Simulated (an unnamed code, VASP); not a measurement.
# Ge (Germanium) in two plane-wave programs, part 3 of 4

Wanted: the spread between two codes on one cell, functional and k mesh. Of the first pair: The structure shown is the start of the unnamed-code relaxation below; VASP solves that cell, so the two are compared at the walk's first step.

VASP 6.6.1 and the unnamed code.

So far: Set-up; the unnamed code: relaxation, r2SCAN; VASP: single point, r2SCAN, start cell, pair 1.

**3. VASP: single point, r2SCAN, start cell, pair 1 (continued)**

Level of this step: r2SCAN; plane waves and PAW (Ge_d) (VASP).

Numbers of over 12 decimals in the logs are rounded to 6 here.

OUTCAR, selected parts (step 3):

```text
ion  position               nearest neighbor table
   1  0.500  0.500  0.500-   2 2.44   2 2.44   2 2.46   2 2.46
   2  0.750  0.750  0.750-   1 2.44   1 2.44   1 2.46   1 2.46

  LATTYP: Found a body centered orthorhombic cell.
 ALAT       =     3.9718923290
 B/A-ratio  =     1.0101009346
 C/A-ratio  =     1.4284984410

 Subroutine GETGRP returns: Found  4 space group operations
 (whereof  2 operations were pure point group operations)

The static configuration has the point symmetry C_1h.
 The point group associated with its full space group is C_2h.

   k-points           NKPTS =   1728   k-points in BZ     NKDIM =   1728   number of bands    NBANDS=     20

   dimension x,y,z NGX =    28 NGY =   28 NGZ =   28
   dimension x,y,z NGXF=    56 NGYF=   56 NGZF=   56

   ENCUT  =  450.0 eV  33.07 Ry    5.75 a.u.   6.92  6.92  6.87*2*pi/ulx,y,z

   NELECT =      28.0000    total number of electrons

 k-points in reciprocal lattice and weights: Points of the shifted mesh
   0.04166667  0.04166667  0.04166667       0.001
   0.04166667  0.04166667  0.12500000       0.001
   0.04166667  0.04166667  0.20833333       0.001
   0.04166667  0.04166667  0.29166667       0.001
   0.04166667  0.04166667  0.37500000       0.001
   0.04166667  0.04166667  0.45833333       0.001
   0.04166667  0.04166667  0.54166667       0.001
   0.04166667  0.04166667  0.62500000       0.001
   0.04166667  0.04166667  0.70833333       0.001
[...]
0.95833333  0.95833333  0.87500000       0.001
   0.95833333  0.95833333  0.95833333       0.001

 average (electrostatic) potential at core
       1 -79.4326       2 -79.4326

 E-fermi :   5.0027

 k-point     1 :       0.0417    0.0417    0.0417
  band No.  band energies     occupation
    ...
     10     -20.4007      2.00000
     11      -8.4794      2.00000
     12       4.2034      2.00000
     13       4.7560      2.00000
     14       4.7716      2.00000
     15       5.6946      0.00000
     16       7.5095      0.00000
     17       7.6321      0.00000
     18       7.6846      0.00000
     19      12.0073      0.00000
    ...

 k-point     2 :       0.0417    0.0417    0.1250
  band No.  band energies     occupation
    ...
     10     -20.3950      2.00000
     11      -8.3585      2.00000
     12       2.9753      2.00000
     13       4.2681      2.00000
     14       4.6933      2.00000
     15       6.2213      0.00000
     16       7.6379      0.00000
     17       7.8622      0.00000
     18       8.4921      0.00000
     19      12.5934      0.00000
    ...

 k-point     3 :       0.0417    0.0417    0.2083
  band No.  band energies     occupation
    ...
     10     -20.3877      2.00000
     11      -8.0619      2.00000
     12       1.3149      2.00000
     13       3.8095      2.00000
     14       4.3525      2.00000
     15       6.1475      0.00000
     16       8.0953      0.00000
     17       8.4621      0.00000
     18       9.7489      0.00000
     19      13.2175      0.00000
    ...

  Total        0.2057604      0.2057604      0.0895617      0.2532883     -0.0014322     -0.0014322
  in kB        7.2923152      7.2923152      3.1741403      8.9767440     -0.0507591     -0.0507576
  external PRESSURE =       5.9195902 kB  Pullay stress =       0.0000000 kB

  energy-cutoff  :      450.00
  volume of cell :       45.21
      direct lattice vectors                 reciprocal lattice vectors
    -0.014185000  2.822736000  2.836921000    -0.176247418  0.176247418  0.176247418
     2.822736000 -0.014185000  2.836921000     0.176247418 -0.176247418  0.176247418
     2.808552000  2.808552000  0.000000000     0.178027681  0.178027681 -0.176247355

 POSITION                                       TOTAL-FORCE (eV/Angst)
 -----------------------------------------------------------------------------------
      2.80846      2.80846      2.83683         0.000244      0.000244     -0.086134
      4.21292      4.21292      4.25547        -0.000244     -0.000244      0.086134
 -----------------------------------------------------------------------------------
    total drift:                               -0.000000     -0.000000      0.000000

  FREE ENERGIE OF THE ION-ELECTRON SYSTEM (eV)
  ---------------------------------------------------
  free  energy   TOTEN  =       -27.7377993903 eV

  energy  without entropy=      -27.7377993903  energy(sigma->0) =      -27.73779939

 total charge
# of ion       s       p       d       tot
------------------------------------------
    1        1.104   1.293  10.023  12.420
    2        1.104   1.293  10.023  12.420
--------------------------------------------------
tot          2.208   2.586  20.046  24.841

[... 3 further parts left out ...]
```

The run ends at a pressure of 0.59 GPa, with forces up to 0.086 eV/Å.

**4. Side by side**

Known differences besides the potentials themselves: VASP keeps PBE cores, the unnamed code makes them for the functional; the cutoff is 500 eV in the unnamed code and 450 eV in VASP. Total energies have different zeros and are not compared.

Forces (eV/Å; atoms numbered as in POSCAR):

| atom | unnamed code x, y, z | VASP x, y, z |
| --- | --- | --- |
| Ge1 | 0.000, 0.000, -0.084 | 0.000, 0.000, -0.086 |
| Ge2 | 0.000, 0.000, 0.084 | 0.000, 0.000, 0.086 |

The forces differ by 1.1 meV/Å r.m.s., which is 2.2 % of the r.m.s. force of 0.050 eV/Å (both taken over all components).

**5. The unnamed code: relaxation, r2SCAN**

This run makes the geometry at which the two programs are then compared. The cell compared in this pair holds 45.37 Å³, against 45.21 Å³ for the pair before.

The structure compared here is the end of the unnamed-code relaxation.

This is the run of step 2 again, met here at its other cell.

Wall times of the underlying runs (r2SCAN, Ge, 2 atoms, k-mesh 12×12×12), on shared hosts:

| program | run | cutoff | hardware | wall time |
| --- | --- | --- | --- | --- |
| VASP | SCF | 550 eV | 2 MPI ranks of Intel Xeon 6975P-C (Granite Rapids) | not given |
| VASP | SCF | 450 eV | 2 MPI ranks of Intel Xeon 6975P-C (Granite Rapids) | not given |
| unnamed code | cell relaxation | 500 eV | 4 threads of Arm Neoverse V1 | 51 s |

(Part 3 of 4 ends here.)

[Lines on the potential files, build, host, timing and source positions are cut from VASP's logs without a mark.]

[Logs are printed without paths, hosts, clocks, repeated set-up lines and the standing remarks that a program may print on its own settings, such as how far it seeks lower states.]

[Hosts, paths, dates, database ids (printed as entryN), source tags and the programs' standing remarks are cut or masked in the printed files.]

[VASP runs that did not converge can be left out without a line of their own.]
